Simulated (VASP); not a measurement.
# EuCuSb (P6_3/mmc) in VASP: further runs

Runs on EuCuSb. Level: PBEsol. Tasks: single point.

All numbers are computed with VASP 6.6.1; they aren't measurements. Logs are shortened: lines on timing, memory, paths and dates and some standing lists are left out, and cuts for length are marked.

## Step 1: The cell of the first run

Symmetry: P6_3/mmc, No. 194, hexagonal system. The conventional cell has a = 4.425 Å, b = 4.425 Å, c = 8.203 Å, α = 90.00°, β = 90.00°, γ = 120.00°. Eu (site symmetry -3m) has 6 Sb at 3.28 Å and 6 Cu at 3.28 Å and 8 Eu at 4.10 to 4.43 Å within 4.5 Å. Sb (site symmetry -6m2) has 3 Cu at 2.56 Å and 6 Eu at 3.28 Å within 3.4 Å. Cu (site symmetry -6m2) has 3 Sb at 2.56 Å and 6 Eu at 3.28 Å within 3.4 Å.

## Step 2: Single point, PBEsol, collinear spin, ferromagnetic start

The input, INCAR:

```
ALGO = Normal ; EDIFF = 1E-7
ENCUT = 520 ; GGA = PS
ISIF = 2 ; ISMEAR = -1
ISPIN = 2 ; LASPH = T
LCHARG = F ; LMAXMIX = 6
LORBIT = 11 ; LREAL = F
LWAVE = F ; MAGMOM = 7 7 0 0 0.6 0.6
NBANDS = 46 ; NELM = 150
PREC = Accurate ; SIGMA = 0.05
```

The input, KPOINTS:

```
k-points
0
Gamma
  7 7 3
```

The input, POSCAR:

```
EuCuSb
1.0
    4.4254194675      0.0000000000      0.0000000000
   -2.2127097338      3.8325256813      0.0000000000
    0.0000000000      0.0000000000      8.2025861644
Eu Sb Cu
2 2 2
Direct
    0.0000000000      0.0000000000      0.5000000000
    0.0000000000      0.0000000000      0.0000000000
    0.6666666667      0.3333333333      0.7500000000
    0.3333333333      0.6666666667      0.2500000000
    0.6666666667      0.3333333333      0.2500000000
    0.3333333333      0.6666666667      0.7500000000
```

Potentials or basis: VASP PAW PBE potentials, release 64 (Eu, Sb, Cu).

Command:

```bash
> cat potpaw_PBE.64/Eu/POTCAR potpaw_PBE.64/Sb/POTCAR potpaw_PBE.64/Cu/POTCAR > POTCAR
> mpirun -np 1 vasp_std > vasp.out
```

OUTCAR:

```text
EDIFF = 1E-7
   ENCUT = 520
   GGA = PS
   ISIF = 2
   ISMEAR = -1
   ISPIN = 2
   LASPH = T
   LORBIT = 11
   LREAL = F
   NELM = 150
   PREC = Accurate

 ion  position               nearest neighbor table
   1  0.000  0.000  0.500-   3 3.28   4 3.28   3 3.28   4 3.28   3 3.28   4 3.28
   2  0.000  0.000  0.000-   3 3.28   4 3.28   3 3.28   4 3.28   3 3.28   4 3.28
   3  0.667  0.333  0.750-   6 2.56   6 2.56   6 2.56   1 3.28   2 3.28   1 3.28   2 3.28   1 3.28
                             2 3.28
   4  0.333  0.667  0.250-   5 2.56   5 2.56   5 2.56   1 3.28   2 3.28   2 3.28   1 3.28   2 3.28
                             1 3.28
   5  0.667  0.333  0.250-   4 2.56   4 2.56   4 2.56
   6  0.333  0.667  0.750-   3 2.56   3 2.56   3 2.56

  LATTYP: Found a hexagonal cell.
 ALAT       =     4.4254194675
 C/A-ratio  =     1.8535160847

  Lattice vectors:

 A1 = (   4.4254194675,   0.0000000000,   0.0000000000)
 A2 = (  -2.2127097338,   3.8325256813,   0.0000000000)
 A3 = (   0.0000000000,   0.0000000000,   8.2025861644)

Analysis of symmetry for initial positions (statically):
=====================================================================
 Subroutine PRICEL returns:
 Original cell was already a primitive cell.

 Routine SETGRP: Setting up the symmetry group for a
 hexagonal supercell.

 Subroutine GETGRP returns: Found 24 space group operations
 (whereof 12 operations were pure point group operations)
 out of a pool of 24 trial point group operations.

The static configuration has the point symmetry D_3d.
 The point group associated with its full space group is D_6h.

Analysis of symmetry for dynamics (positions and initial velocities):
=====================================================================
 Subroutine PRICEL returns:
 Original cell was already a primitive cell.

 Routine SETGRP: Setting up the symmetry group for a
 hexagonal supercell.

 Subroutine GETGRP returns: Found 24 space group operations
 (whereof 12 operations were pure point group operations)
 out of a pool of 24 trial point group operations.

The dynamic configuration has the point symmetry D_3d.
 The point group associated with its full space group is D_6h.

Analysis of structural, dynamic, and magnetic symmetry:
=====================================================================
 Subroutine PRICEL returns:
 Original cell was already a primitive cell.

 Routine SETGRP: Setting up the symmetry group for a
 hexagonal supercell.

 Subroutine GETGRP returns: Found 24 space group operations
 (whereof 12 operations were pure point group operations)
 out of a pool of 24 trial point group operations.

The overall configuration has the point symmetry D_3d.
 The point group associated with its full space group is D_6h.

 Subroutine INISYM returns: Found 24 space group operations
 (whereof 12 operations are pure point group operations),
 and found     1 'primitive' translations

----------------------------------------------------------------------------------------

                                     Primitive cell

  volume of cell :     139.1202

  direct lattice vectors                    reciprocal lattice vectors
     4.425419468  0.000000000  0.000000000     0.225967280  0.130462270  0.000000000
    -2.212709734  3.832525681  0.000000000     0.000000000  0.260924540  0.000000000
     0.000000000  0.000000000  8.202586164     0.000000000  0.000000000  0.121912770

  length of vectors
     4.425419468  4.425419468  8.202586164     0.260924540  0.260924540  0.121912770

  position of ions in fractional coordinates (direct lattice)
     0.000000000  0.000000000  0.500000000
     0.000000000  0.000000000  0.000000000
     0.666666667  0.333333333  0.750000000
     0.333333333  0.666666667  0.250000000
     0.666666667  0.333333333  0.250000000
     0.333333333  0.666666667  0.750000000

  ion indices of the primitive-cell ions
   primitive index   ion index
[... 37 lines left out ...]
  0.285714  0.000000  0.000000      6.000000
  0.428571 -0.000000  0.000000      6.000000
  0.142857  0.142857  0.000000      6.000000
  0.285714  0.142857  0.000000     12.000000
[... 8 lines left out ...]
  0.428571  0.142857  0.333333     12.000000
  0.285714  0.285714  0.333333     12.000000
   k-points           NKPTS =     16   k-points in BZ     NKDIM =     16   number of bands    NBANDS=     46
   number of dos      NEDOS =    301   number of ions     NIONS =      6
   total plane-waves  NPLWV =  82944
   dimension x,y,z NGX =    36 NGY =   36 NGZ =   64
   dimension x,y,z NGXF=    72 NGYF=   72 NGZF=  128
   ions per type =               2   2   2
   NGX,Y,Z   is equivalent  to a cutoff of  13.52, 13.52, 12.97 a.u.
   NGXF,Y,Z  is equivalent  to a cutoff of  27.05, 27.05, 25.94 a.u.
 SYSTEM =  unknown system
   PREC   = accura    normal or accurate (medium, high low for compatibility)
   ISTART =      0    job   : 0-new  1-cont  2-samecut
   ICHARG =      2    charge: 1-file 2-atom 10-const
   ISPIN  =      2    spin polarized calculation?
   LNONCOLLINEAR =      F non collinear calculations
   LSORBIT =      F    spin-orbit coupling
   LASPH  =      T    aspherical Exc in radial PAW
   ENCUT  =  520.0 eV  38.22 Ry    6.18 a.u.   8.23  8.23 15.25*2*pi/ulx,y,z
   NELM   =    150;   NELMIN=  2; NELMDL= -5     # of ELM steps
   EDIFF  = 0.1E-06   stopping-criterion for ELM
   LREAL  =      F    real-space projection
   EDIFFG = 0.1E-05   stopping-criterion for IOM
   NSW    =      0    number of steps for IOM
   IBRION =     -1    ionic relax: 0-MD 1-quasi-New 2-CG
   NFREE  =      0    steps in history (QN), initial steepest desc. (CG)
   ISIF   =      2    stress and relaxation
   ISYM   =      2    0-nonsym 1-usesym 2-fastsym
   POTIM  = 0.5000    time-step for ionic-motion
   TEBEG  =    0.0;   TEEND  =   0.0 temperature during run
   PSTRESS=    0.0 pullay stress
   NELECT =      66.0000    total number of electrons
   NUPDOWN=      -1.0000    fix difference up-down
   EMIN   =  10.00;   EMAX   =-10.00  energy-range for DOS
   EFERMI =   0.00;   METHOD = LEGACY
   ISMEAR =    -1;   SIGMA  =   0.05  broadening in eV -4-tet -1-fermi 0-gaus
   EFERMI_NEDOS =   21; number of points for ismear=-14 and -15
   IALGO  =     38    algorithm
   IMIX   =      4    mixing-type and parameters
     AMIX     =   0.40;   BMIX     =  1.00
     AMIX_MAG =   1.60;   BMIX_MAG =  1.00
  volume/ion in A,a.u.               =      23.19       156.47
  Fermi-wavevector in a.u.,A,eV,Ry     =   1.276809  2.412820 22.180789  1.630242
  Thomas-Fermi vector in A             =   2.409444
   LORBIT       =     11    0 simple, 1 ext, 2 COOP (PROOUT), +10 PAW based schemes
   GGA     = PS    functional components
   LHFCALC =     F    Hartree Fock is set to
   AEXX    =    0.0000 exact exchange contribution
   IVDW    =     0    specifies the selected vdW correction
   LEPSILON=     F    determine dielectric tensor
   LRPA    =     F    only Hartree local field effects (RPA)
 spin polarized calculation
  energy-cutoff  :      520.00
  volume of cell :      139.12
 maximum number of plane-waves:      3760
 NGX is ok and might be reduce to    36
   NGX = 17   NGY = 17   NGZ = 31

 number of electron      65.9999974 magnetization      14.0140775

 Free energy of the ion-electron system (eV)
  ---------------------------------------------------
  ext. energy  EPLUGINS =         0.00000000
  ---------------------------------------------------
  free energy    TOTEN  =       -45.61696024 eV

  energy without entropy =      -45.57518662  energy(sigma->0) =      -45.59607343

 E-fermi :   5.8942     XC(G=0): -10.6833

 val. band max:        5.8891808058   @ k =   0.4286  -0.0000   0.3333
 cond. band min:       5.9356859858   @ k =   0.4286   0.1429   0.3333
 fundamental gap:      0.0465051800
 Fermi energy:         5.8942000329

 spin component 1

 k-point     1 :       0.0000    0.0000    0.0000
  band No.  band energies     occupation
      1     -35.4107      1.00000
      2     -35.4042      1.00000
      3     -14.3815      1.00000
      4     -14.1646      1.00000
      5     -14.1433      1.00000
      6     -14.1433      1.00000
[... 757 lines left out ...]
     44       9.0345      0.00000
     45       9.1248      0.00000
 Fermi energy:         5.8942000329

 spin component 2

 k-point     1 :       0.0000    0.0000    0.0000
  band No.  band energies     occupation
      1     -32.3724      1.00000
      2     -32.3636      1.00000
      3     -12.2430      1.00000
      4     -11.9340      1.00000
      5     -11.9151      1.00000
      6     -11.9151      1.00000
[... 757 lines left out ...]
     44      10.5517      0.00000
     45      10.5943      0.00000
 [bands above 45 left out]

------------------------ aborting loop because EDIFF is reached ----------------------------------------

  FORCE on cell =-STRESS in cart. coord.  units (eV):
  Direction    XX          YY          ZZ          XY          YZ          ZX
  --------------------------------------------------------------------------------------
  -------------------------------------------------------------------------------------
  Total        0.0485810      0.0485810     -0.1485238     -0.0000000      0.0000000      0.0000000
  in kB        0.5594831      0.5594831     -1.7104736     -0.0000000      0.0000000      0.0000000
  external PRESSURE =      -0.1971691 kB  Pullay stress =       0.0000000 kB

 VOLUME and BASIS-vectors are now :
 -----------------------------------------------------------------------------
  energy-cutoff  :      520.00
  volume of cell :      139.12
      direct lattice vectors                 reciprocal lattice vectors
     4.425419468  0.000000000  0.000000000     0.225967280  0.130462270  0.000000000
    -2.212709734  3.832525681  0.000000000     0.000000000  0.260924540  0.000000000
     0.000000000  0.000000000  8.202586164     0.000000000  0.000000000  0.121912770

 POSITION                                       TOTAL-FORCE (eV/Angst)
 -----------------------------------------------------------------------------------
      0.00000      0.00000      4.10129         0.000000     -0.000000     -0.000000
      0.00000      0.00000      0.00000         0.000000     -0.000000     -0.000000
      2.21271      1.27751      6.15194        -0.000000     -0.000000     -0.000000
     -0.00000      2.55502      2.05065         0.000000      0.000000     -0.000000
      2.21271      1.27751      2.05065         0.000000      0.000000      0.000000
     -0.00000      2.55502      6.15194         0.000000     -0.000000      0.000000
 -----------------------------------------------------------------------------------
    total drift:                               -0.000000      0.000000     -0.000000

  FREE ENERGIE OF THE ION-ELECTRON SYSTEM (eV)
  ---------------------------------------------------
  free  energy   TOTEN  =       -45.6169602438 eV

  energy  without entropy=      -45.5751866217  energy(sigma->0) =      -45.59607343

 total charge

# of ion       s       p       d       f       tot
--------------------------------------------------
    1        2.031   5.716   0.377   6.587  14.712
    2        2.031   5.716   0.377   6.587  14.712
    3        1.094   1.419   0.038   0.000   2.551
    4        1.094   1.419   0.038   0.000   2.551
    5        0.453   0.353   9.198   0.000  10.004
    6        0.453   0.353   9.198   0.000  10.004
--------------------------------------------------
tot          7.155  14.977  19.227  13.175  54.533

 magnetization (x)

# of ion       s       p       d       f       tot
--------------------------------------------------
    1       -0.009  -0.096   0.107   6.558   6.561
    2       -0.009  -0.096   0.107   6.558   6.561
    3       -0.008  -0.043   0.007   0.000  -0.043
    4       -0.008  -0.043   0.007   0.000  -0.043
    5       -0.001   0.016  -0.006   0.000   0.008
    6       -0.001   0.016  -0.006   0.000   0.008
--------------------------------------------------
tot         -0.036  -0.245   0.216  13.116  13.051
```

Wall time 8.3 min (1 thread of Intel Xeon Platinum 8488C (Sapphire Rapids), shared host); peak memory 0.45 GiB.

Results:

```
Free energy                                           : -45.6170 eV
Pressure                                              : 0.0 GPa
Band gap on the k mesh                                : zero (filled and empty bands overlap)
Net moment                                            : 14.01 μB per cell
Site moments                                          : Eu +6.56; Sb -0.04; Cu +0.01 μB
Valence electrons inside the program's atomic spheres : Eu 14.71; Sb 2.55; Cu 10.00
```

Stress tensor (GPa, compression positive):
```
 0.06  0.00  0.00
 0.00  0.06  0.00
 0.00  0.00 -0.17
```

Caveat: the PAW data sets were made with another functional, which shifts forces and pressure a little; spin-orbit coupling is left out, which moves the levels of the heavy elements; semilocal functionals describe open f shells poorly, which spoils levels, moments and volumes. The state reached can hang on the start; a lower one may exist.

[end of part 1 of 2]

The gap in the log of VASP goes by the Fermi energy; the results here count the filled bands.